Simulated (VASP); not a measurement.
Write the native input for VASP 6.6.1 that does the following.

```
Task                   : single point
Functional             : PBE
Potentials or basis    : VASP PAW PBE potentials, release 64 (Bi_d, Sb, O)
Cutoff                 : 520 eV
k mesh                 : 2 × 3 × 3
Occupations            : fermi-dirac, width 0.1 eV
Spin                   : no spin polarisation
Dipole correction      : no
Further INCAR settings : LREAL = Auto; ALGO = Fast; EDIFF = 1e-07; NBANDS = 98
```

The structure of Bi3Sb4O16 (a cell with a defect) lies in POSCAR:

```
Bi3Sb4O16
1.0
    0.0000000000      9.7209000000      0.0000000000
    5.4317400000      0.0000000000      0.0000000000
   -1.5807620000      2.4302250000     -5.7803420000
Bi Sb O
3 4 16
Direct
    0.3998855418      0.7694127766      0.5352375344
    0.1141688963      0.2192461018      0.4685157037
    0.8087021534      0.6408164054      0.4740290453
    0.0026987663     -0.0126361646     -0.0205036311
    0.2485597678      0.5019892535      0.0003840603
    0.4944763716      0.0137837448      0.0248732687
    0.7460965713      0.4947478355     -0.0050535072
    0.5210286195      0.9828181970      0.7038611210
    0.0794736638      0.5230593059      0.2954999894
   -0.0156921593      0.0196779289      0.2972448689
    0.4186423775      0.4819464885      0.7078345883
    0.2017716221      0.1470050788      0.8593427517
    0.3679279080      0.3571475918      0.1506348586
    0.2962703822      0.8566899402      0.1371351384
    0.1346480138      0.6516110879      0.8455131202
    1.0045601535      0.9494632616      0.6711576927
    0.6110496281      0.5475457164      0.3240278862
    0.4775098085      0.0512854758      0.3428937250
    0.8936598115      0.4450646262      0.6746697687
    0.6884222297      0.1530759538      0.9076905830
    0.8865402163      0.3434453608      0.1068490411
    0.8146416386      0.8275139842      0.1038282856
    0.6158302938      0.6644423634      0.8866414825
```

These files were run (other wordings do the same):

INCAR

```
SYSTEM = Bi3Sb4O16
PREC = Accurate
ENCUT = 520
EDIFF = 1E-7
ISMEAR = -1
SIGMA = 0.1
LREAL = Auto
LASPH = .TRUE.
NELM = 60
ALGO = Fast
ISIF = 2
LWAVE = .FALSE.
LCHARG = .FALSE.
GGA = PE
NBANDS = 98
```

KPOINTS

```
regular mesh
0
G
  2 3 3
  0 0 0
```

Potentials or basis: VASP PAW PBE potentials, release 64 (Bi_d, Sb, O).

Run with:

```console
$ cat potpaw_PBE.64/Bi_d/POTCAR potpaw_PBE.64/Sb/POTCAR potpaw_PBE.64/O/POTCAR > POTCAR
$ mpirun -np 1 vasp_std > vasp.out
```

Results of the run:

```json
{"Pressure": "4.5 GPa", "Largest force": "1.321 eV/Å", "Band gap on the k mesh": "none (metal or under the smearing width)"}
```

Caveat: the k mesh is coarse (spacing up to 0.40 Å⁻¹), so the values aren't converged; spin-orbit coupling is left out, which moves the levels of the heavy elements; an odd number of electrons without spin polarisation forces a metal; a magnetic or distorted state may lie lower.

It took 7.1 min on 1 thread of AMD EPYC 9R45 (Zen 5), on a shared host, peak memory 0.43 GiB.
